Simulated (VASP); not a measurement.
# HfRu (Pm-3m) in VASP: further runs

HfRu is run at these levels: r2SCAN; tasks: relaxation of the atoms.

All numbers are computed with VASP 6.6.1; they aren't measurements. Logs are shortened: lines on timing, memory, paths and dates and some standing lists are left out, and cuts for length are marked.

## (1) The cell of the first run

It takes space group Pm-3m (No. 221, cubic). The conventional cell has a = 3.164 Å, b = 3.164 Å, c = 3.164 Å, α = 90.00°, β = 90.00°, γ = 90.00°. Hf (site symmetry m-3m) has 8 Ru at 2.74 Å and 6 Hf at 3.16 Å within 3.6 Å. Ru (site symmetry m-3m) has 8 Hf at 2.74 Å and 6 Ru at 3.16 Å within 3.6 Å.

## (2) Relaxation of the atoms, r2SCAN

The input, POSCAR:

```
HfRu
1.0
    3.1639217600      0.0000000000      0.0000000000
    0.0000000000      3.1639217600      0.0000000000
    0.0000000000      0.0000000000      3.1639217600
Hf Ru
1 1
Direct
    0.0000000000      0.0000000000      0.0000000000
    0.5000000000      0.5000000000      0.5000000000
```

The input, INCAR.step1:

```
ALGO     = Normal         # electronic algorithm
EDIFF    = 1E-4           # SCF threshold, eV
ENCUT    = 520            # plane-wave cutoff, eV
GGA      = PE             # functional
ISMEAR   = -1             # smearing method
LASPH    = True           # aspherical terms in the spheres
LCHARG   = False          # write CHGCAR
LREAL    = False          # projectors in reciprocal space
LWAVE    = True           # write WAVECAR
NELM     = 80             # most SCF steps
PREC     = Accurate       # precision mode
SIGMA    = 0.1            # smearing width, eV
```

The input, INCAR.step2:

```
ALGO     = Normal         # electronic algorithm
EDIFF    = 1E-7           # SCF threshold, eV
EDIFFG   = -0.01          # ionic threshold
ENCUT    = 520            # plane-wave cutoff, eV
IBRION   = 2              # ionic algorithm
ISIF     = 2              # what is computed and relaxed
ISMEAR   = -1             # smearing method
ISTART   = 1            
LASPH    = True           # aspherical terms in the spheres
LCHARG   = False          # write CHGCAR
LMIXTAU  = True         
LREAL    = False          # projectors in reciprocal space
LWAVE    = False          # write WAVECAR
METAGGA  = R2SCAN         # meta-GGA
NELM     = 80             # most SCF steps
NSW      = 50             # ionic steps
PREC     = Accurate       # precision mode
SIGMA    = 0.1            # smearing width, eV
```

The input, KPOINTS:

```
k-points
0
Gamma
  10 10 10
```

Potentials or basis: VASP PAW PBE potentials, release 64 (Hf_pv, Ru_pv).

The run is started by

```
$ cat potpaw_PBE.64/Hf_pv/POTCAR potpaw_PBE.64/Ru_pv/POTCAR > POTCAR
$ cp INCAR.step1 INCAR
$ mpirun -np 1 vasp_std > vasp.out
$ cp INCAR.step2 INCAR
$ mpirun -np 1 vasp_std > vasp.out
```

OUTCAR:

```text
EDIFF = 1E-7
   EDIFFG = -0.01
   ENCUT = 520
   IBRION = 2
   ISIF = 2
   ISMEAR = -1
   ISTART = 1
   LASPH = True
   LREAL = False
   METAGGA = R2SCAN
   NELM = 80
   NSW = 50
   PREC = Accurate

 ion  position               nearest neighbor table
   1  0.000  0.000  0.000-   2 2.74   2 2.74   2 2.74   2 2.74   2 2.74   2 2.74   2 2.74   2 2.74

   2  0.500  0.500  0.500-   1 2.74   1 2.74   1 2.74   1 2.74   1 2.74   1 2.74   1 2.74   1 2.74

  LATTYP: Found a simple cubic cell.
 ALAT       =     3.1639217600

  Lattice vectors:

 A1 = (   3.1639217600,   0.0000000000,   0.0000000000)
 A2 = (   0.0000000000,   3.1639217600,   0.0000000000)
 A3 = (   0.0000000000,   0.0000000000,   3.1639217600)

Analysis of symmetry for initial positions (statically):
=====================================================================
 Subroutine PRICEL returns:
 Original cell was already a primitive cell.

 Routine SETGRP: Setting up the symmetry group for a
 simple cubic supercell.

 Subroutine GETGRP returns: Found 48 space group operations
 (whereof 48 operations were pure point group operations)
 out of a pool of 48 trial point group operations.

The static configuration has the point symmetry O_h .

Analysis of symmetry for dynamics (positions and initial velocities):
=====================================================================
 Subroutine PRICEL returns:
 Original cell was already a primitive cell.

 Routine SETGRP: Setting up the symmetry group for a
 simple cubic supercell.

 Subroutine GETGRP returns: Found 48 space group operations
 (whereof 48 operations were pure point group operations)
 out of a pool of 48 trial point group operations.

The dynamic configuration has the point symmetry O_h .

 Subroutine INISYM returns: Found 48 space group operations
 (whereof 48 operations are pure point group operations),
 and found     1 'primitive' translations

----------------------------------------------------------------------------------------

                                     Primitive cell

  volume of cell :      31.6721

  direct lattice vectors                    reciprocal lattice vectors
     3.163921760  0.000000000  0.000000000     0.316063441  0.000000000  0.000000000
     0.000000000  3.163921760  0.000000000     0.000000000  0.316063441  0.000000000
     0.000000000  0.000000000  3.163921760     0.000000000  0.000000000  0.316063441

  length of vectors
     3.163921760  3.163921760  3.163921760     0.316063441  0.316063441  0.316063441

  position of ions in fractional coordinates (direct lattice)
     0.000000000  0.000000000  0.000000000
     0.500000000  0.500000000  0.500000000

  ion indices of the primitive-cell ions
   primitive index   ion index
                 1           1
                 2           2

----------------------------------------------------------------------------------------

 KPOINTS: k-points

Automatic generation of k-mesh.
 Grid dimensions read from file:
 generate k-points for:   10   10   10

 Generating k-lattice:

  Cartesian coordinates                     Fractional coordinates (reciprocal lattice)
     0.031606344  0.000000000  0.000000000     0.100000000  0.000000000  0.000000000
     0.000000000  0.031606344  0.000000000     0.000000000  0.100000000  0.000000000
     0.000000000  0.000000000  0.031606344     0.000000000  0.000000000  0.100000000

  Length of vectors
     0.031606344  0.031606344  0.031606344

  Shift w.r.t. Gamma in fractional coordinates (k-lattice)
     0.000000000  0.000000000  0.000000000

 Subroutine IBZKPT returns following result:
 ===========================================

 Found     56 irreducible k-points:

 Following reciprocal coordinates:
            Coordinates               Weight
  0.000000  0.000000  0.000000      1.000000
  0.100000  0.000000  0.000000      6.000000
  0.200000  0.000000  0.000000      6.000000
  0.300000  0.000000  0.000000      6.000000
  0.400000  0.000000  0.000000      6.000000
  0.500000  0.000000  0.000000      3.000000
[... 16 lines left out ...]
  0.200000  0.100000  0.100000     24.000000
  0.300000  0.100000  0.100000     24.000000
 [... further k-points ...]
   k-points           NKPTS =     56   k-points in BZ     NKDIM =     56   number of bands    NBANDS=     16
   number of dos      NEDOS =    301   number of ions     NIONS =      2
   total plane-waves  NPLWV =  13824
   dimension x,y,z NGX =    24 NGY =   24 NGZ =   24
   dimension x,y,z NGXF=    48 NGYF=   48 NGZF=   48
   ions per type =               1   1
   NGX,Y,Z   is equivalent  to a cutoff of  12.61, 12.61, 12.61 a.u.
   NGXF,Y,Z  is equivalent  to a cutoff of  25.22, 25.22, 25.22 a.u.
 SYSTEM =  unknown system
   PREC   = accura    normal or accurate (medium, high low for compatibility)
   ISTART =      1    job   : 0-new  1-cont  2-samecut
   ICHARG =      0    charge: 1-file 2-atom 10-const
   ISPIN  =      1    spin polarized calculation?
   LNONCOLLINEAR =      F non collinear calculations
   LSORBIT =      F    spin-orbit coupling
   LASPH  =      T    aspherical Exc in radial PAW
   ENCUT  =  520.0 eV  38.22 Ry    6.18 a.u.   5.88  5.88  5.88*2*pi/ulx,y,z
   NELM   =     80;   NELMIN=  2; NELMDL=  0     # of ELM steps
   EDIFF  = 0.1E-06   stopping-criterion for ELM
   LREAL  =      F    real-space projection
   EDIFFG = -.1E-01   stopping-criterion for IOM
   NSW    =     50    number of steps for IOM
   IBRION =      2    ionic relax: 0-MD 1-quasi-New 2-CG
   NFREE  =      1    steps in history (QN), initial steepest desc. (CG)
   ISIF   =      2    stress and relaxation
   ISYM   =      2    0-nonsym 1-usesym 2-fastsym
   POTIM  = 0.5000    time-step for ionic-motion
   TEBEG  =    0.0;   TEEND  =   0.0 temperature during run
   PSTRESS=    0.0 pullay stress
   NELECT =      24.0000    total number of electrons
   NUPDOWN=      -1.0000    fix difference up-down
   EMIN   =  10.00;   EMAX   =-10.00  energy-range for DOS
   EFERMI =   0.00;   METHOD = LEGACY
   ISMEAR =    -1;   SIGMA  =   0.10  broadening in eV -4-tet -1-fermi 0-gaus
   EFERMI_NEDOS =   21; number of points for ismear=-14 and -15
   IALGO  =     38    algorithm
   IMIX   =      4    mixing-type and parameters
     AMIX     =   0.40;   BMIX     =  1.00
     AMIX_MAG =   1.60;   BMIX_MAG =  1.00
  volume/ion in A,a.u.               =      15.84       106.87
  Fermi-wavevector in a.u.,A,eV,Ry     =   1.492518  2.820450 30.308464  2.227609
  Thomas-Fermi vector in A             =   2.605036
   LORBIT       =      0    0 simple, 1 ext, 2 COOP (PROOUT), +10 PAW based schemes
   METAGGA = R2SCAN    functional components
   LHFCALC =     F    Hartree Fock is set to
   AEXX    =    0.0000 exact exchange contribution
   IVDW    =     0    specifies the selected vdW correction
   LEPSILON=     F    determine dielectric tensor
   LRPA    =     F    only Hartree local field effects (RPA)
 conjugate gradient relaxation of ions
 non-spin polarized calculation
  energy-cutoff  :      520.00
  volume of cell :       31.67
 maximum number of plane-waves:       876
 NGX is ok and might be reduce to    24
   NGX = 11   NGY = 11   NGZ = 11

 number of electron      23.9999989 magnetization

 Free energy of the ion-electron system (eV)
  ---------------------------------------------------
  ext. energy  EPLUGINS =         0.00000000
  ---------------------------------------------------
  free energy    TOTEN  =       -72.31375568 eV

  energy without entropy =      -72.30165754  energy(sigma->0) =      -72.30770661

 E-fermi :   9.3022     XC(G=0): -14.1843

 val. band max:        9.2282165452   @ k =   0.5000   0.1000   0.1000
 cond. band min:       9.4221793378   @ k =   0.5000   0.5000   0.0000
 fundamental gap:      0.1939627926
 Fermi energy:         9.3021653685

 k-point     1 :       0.0000    0.0000    0.0000
  band No.  band energies     occupation
      1     -34.8544      2.00000
      2     -34.8544      2.00000
      3     -34.8544      2.00000
      4     -22.2277      2.00000
      5     -22.2277      2.00000
      6     -22.2277      2.00000
[... 8 lines left out ...]
     15      15.6107      0.00000
     16      15.6107      0.00000

 k-point     2 :       0.1000    0.0000    0.0000
  band No.  band energies     occupation
      1     -34.8654      2.00000
      2     -34.8527      2.00000
      3     -34.8527      2.00000
      4     -22.2793      2.00000
      5     -22.2270      2.00000
      6     -22.2270      2.00000
[... 8 lines left out ...]
     15      14.6478      0.00000
     16      14.6478      0.00000

 k-point     3 :       0.2000    0.0000    0.0000
  band No.  band energies     occupation
      1     -34.8942      2.00000
      2     -34.8481      2.00000
      3     -34.8481      2.00000
      4     -22.4122      2.00000
      5     -22.2252      2.00000
      6     -22.2252      2.00000
[... 8 lines left out ...]
     15      13.1967      0.00000
     16      13.1967      0.00000

 k-point     4 :       0.3000    0.0000    0.0000
  band No.  band energies     occupation
      1     -34.9294      2.00000
      2     -34.8424      2.00000
      3     -34.8424      2.00000
      4     -22.5724      2.00000
      5     -22.2229      2.00000
      6     -22.2229      2.00000
[... 8 lines left out ...]
     15      11.9875      0.00000
     16      11.9875      0.00000

 k-point     5 :       0.4000    0.0000    0.0000
  band No.  band energies     occupation
      1     -34.9579      2.00000
      2     -34.8379      2.00000
      3     -34.8379      2.00000
      4     -22.6989      2.00000
      5     -22.2211      2.00000
      6     -22.2211      2.00000
[... 8 lines left out ...]
     15      11.1908      0.00000
     16      11.1908      0.00000

 k-point     6 :       0.5000    0.0000    0.0000
  band No.  band energies     occupation
      1     -34.9687      2.00000
      2     -34.8361      2.00000
      3     -34.8361      2.00000
      4     -22.7465      2.00000
      5     -22.2204      2.00000
      6     -22.2204      2.00000
[... 8 lines left out ...]
     15      10.9099      0.00000
     16      10.9099      0.00000
[... 267 lines left out ...]
 k-point    21 :       0.5000    0.5000    0.0000
  band No.  band energies     occupation
      1     -34.9775      2.00000
      2     -34.9775      2.00000
      3     -34.8235      2.00000
      4     -22.6181      2.00000
      5     -22.6181      2.00000
      6     -22.1667      2.00000
[... 8 lines left out ...]
     15      12.4689      0.00000
     16      15.5679      0.00000

 k-point    22 :       0.1000    0.1000    0.1000
  band No.  band energies     occupation
      1     -34.8643      2.00000
      2     -34.8643      2.00000
      3     -34.8587      2.00000
      4     -22.2929      2.00000
      5     -22.2665      2.00000
      6     -22.2665      2.00000
[... 8 lines left out ...]
     15      12.8455      0.00000
     16      14.5862      0.00000

 k-point    23 :       0.2000    0.1000    0.1000
  band No.  band energies     occupation
      1     -34.8929      2.00000
      2     -34.8595      2.00000
      3     -34.8571      2.00000
      4     -22.4057      2.00000
      5     -22.2714      2.00000
      6     -22.2650      2.00000
[... 8 lines left out ...]
     15      12.0240      0.00000
     16      13.1650      0.00000

 k-point    24 :       0.3000    0.1000    0.1000
  band No.  band energies     occupation
      1     -34.9294      2.00000
      2     -34.8537      2.00000
      3     -34.8536      2.00000
      4     -22.5575      2.00000
      5     -22.2633      2.00000
      6     -22.2612      2.00000
[... 8 lines left out ...]
     15      12.0095      0.00000
     16      12.1545      0.00000

 [... further k-points ...]

------------------------ aborting loop because EDIFF is reached ----------------------------------------

  FORCE on cell =-STRESS in cart. coord.  units (eV):
  Direction    XX          YY          ZZ          XY          YZ          ZX
  --------------------------------------------------------------------------------------
  -------------------------------------------------------------------------------------
  Total        2.6738764      2.6738764      2.6738764      0.0000000      0.0000000      0.0000000
  in kB      135.2616578    135.2616578    135.2616578      0.0000000      0.0000000      0.0000000
  external PRESSURE =     135.2616578 kB  Pullay stress =       0.0000000 kB

 VOLUME and BASIS-vectors are now :
 -----------------------------------------------------------------------------
  energy-cutoff  :      520.00
  volume of cell :       31.67
      direct lattice vectors                 reciprocal lattice vectors
     3.163921760  0.000000000  0.000000000     0.316063441  0.000000000  0.000000000
     0.000000000  3.163921760  0.000000000     0.000000000  0.316063441  0.000000000
     0.000000000  0.000000000  3.163921760     0.000000000  0.000000000  0.316063441

 POSITION                                       TOTAL-FORCE (eV/Angst)
 -----------------------------------------------------------------------------------
      0.00000      0.00000      0.00000         0.000000      0.000000      0.000000
      1.58196      1.58196      1.58196         0.000000      0.000000      0.000000
 -----------------------------------------------------------------------------------
    total drift:                                0.000000     -0.000000     -0.000000

  FREE ENERGIE OF THE ION-ELECTRON SYSTEM (eV)
  ---------------------------------------------------
  free  energy   TOTEN  =       -72.3137556795 eV

  energy  without entropy=      -72.3016575387  energy(sigma->0) =      -72.30770661

 reached required accuracy - stopping structural energy minimisation
```

Wall time 100 s (1 thread of Intel Xeon 8259CL, shared host); peak memory 0.17 GiB.

Results:

| Quantity | Value |
| --- | --- |
| Free energy | -72.3138 eV |
| Pressure after relaxing | 13.5 GPa |
| Band gap on the k mesh | zero (bands 12 and 13 overlap by 2.04 eV) |

Final structure:
```
CELL_PARAMETERS angstrom
3.16392 0.00000 0.00000
0.00000 3.16392 0.00000
0.00000 0.00000 3.16392
ATOMIC_POSITIONS crystal
Hf 0.00000 0.00000 0.00000
Ru 0.50000 0.50000 0.50000
```

Levels at points of the mesh, in eV from the Fermi level:
```tsv
k point	band 9	band 10	band 11	band 12	band 13	band 14	band 15	band 16
(0.00, 0.00, 0.00)	-5.65	-1.97	-1.97	-1.97	2.42	2.42	6.31	6.31
(0.50, 0.00, 0.00)	-3.76	-2.17	-2.17	-1.19	-1.10	1.43	1.61	1.61
(0.50, 0.50, 0.00)	-3.70	-3.70	0.12	0.94	1.29	1.29	3.17	6.27
(0.50, 0.50, 0.50)	-3.48	-2.10	-2.10	-2.10	0.21	0.21	7.03	7.03
```

Caveat: the relaxation stopped at its first step, so nothing moved; the PAW data sets were made with another functional, which shifts forces and pressure a little; spin-orbit coupling is left out, which moves the levels of the heavy elements.

## (3) Relaxation of the atoms, r2SCAN

This run uses another cell than the first one, of 16.17 Å³/atom.

The input, POSCAR:

```
HfRu
1.0
    3.1862036300      0.0000000000      0.0000000000
    0.0000000000      3.1862036300      0.0000000000
    0.0000000000      0.0000000000      3.1862036300
Hf Ru
1 1
Direct
    0.0000000000      0.0000000000      0.0000000000
    0.5000000000      0.5000000000      0.5000000000
```

The input, INCAR.step1:

```
ALGO = Normal ; EDIFF = 1E-4
ENCUT = 520 ; GGA = PE
ISMEAR = -1 ; LASPH = True
LCHARG = False ; LREAL = False
LWAVE = True ; NELM = 100
PREC = Accurate ; SIGMA = 0.1
```

The input, INCAR.step2:

```
ALGO = Normal ; EDIFF = 1E-7
EDIFFG = -0.01 ; ENCUT = 520
IBRION = 2 ; ISIF = 2
ISMEAR = -1 ; ISTART = 1
LASPH = True ; LCHARG = False
LMIXTAU = True ; LREAL = False
LWAVE = False ; METAGGA = R2SCAN
NELM = 100 ; NSW = 50
PREC = Accurate ; SIGMA = 0.1
```

KPOINTS is that of step 2.

Potentials or basis: VASP PAW PBE potentials, release 64 (Hf_pv, Ru_pv).

The run is started by

```
$ cat potpaw_PBE.64/Hf_pv/POTCAR potpaw_PBE.64/Ru_pv/POTCAR > POTCAR
$ cp INCAR.step1 INCAR
$ mpirun -np 1 vasp_std > vasp.out
$ cp INCAR.step2 INCAR
$ mpirun -np 1 vasp_std > vasp.out
```

It took 84 s on 1 thread of Intel Xeon 8259CL, shared host; peak memory 0.17 GiB.

It converged, with:

```yaml
Free_energy: -72.3594 eV
Pressure_after_relaxing: 8.1 GPa
Band_gap_on_the_k_mesh: zero (bands 12 and 13 overlap by 1.93 eV)
```

Final structure:
```yaml
crystal:
  lattice:
    - [3.18620, 0.00000, 0.00000]
    - [0.00000, 3.18620, 0.00000]
    - [0.00000, 0.00000, 3.18620]
  atoms:
    - { symbol: Hf, position: [0.00000, 0.00000, 0.00000] }
    - { symbol: Ru, position: [0.50000, 0.50000, 0.50000] }
```

Levels at points of the mesh, in eV from the Fermi level:
| k point | band 9 | band 10 | band 11 | band 12 | band 13 | band 14 | band 15 | band 16 |
| --- | --- | --- | --- | --- | --- | --- | --- | --- |
| (0.00, 0.00, 0.00) | -5.49 | -1.93 | -1.93 | -1.93 | 2.37 | 2.37 | 6.16 | 6.16 |
| (0.50, 0.00, 0.00) | -3.65 | -2.13 | -2.13 | -1.18 | -1.03 | 1.35 | 1.59 | 1.59 |
| (0.50, 0.50, 0.00) | -3.61 | -3.61 | 0.10 | 0.90 | 1.19 | 1.19 | 3.10 | 6.10 |
| (0.50, 0.50, 0.50) | -3.44 | -2.05 | -2.05 | -2.05 | 0.19 | 0.19 | 6.87 | 6.87 |

Caveat: the relaxation stopped at its first step, so nothing moved; the PAW data sets were made with another functional, which shifts forces and pressure a little; spin-orbit coupling is left out, which moves the levels of the heavy elements.

The gap in the log of VASP goes by the Fermi energy; the results here count the filled bands.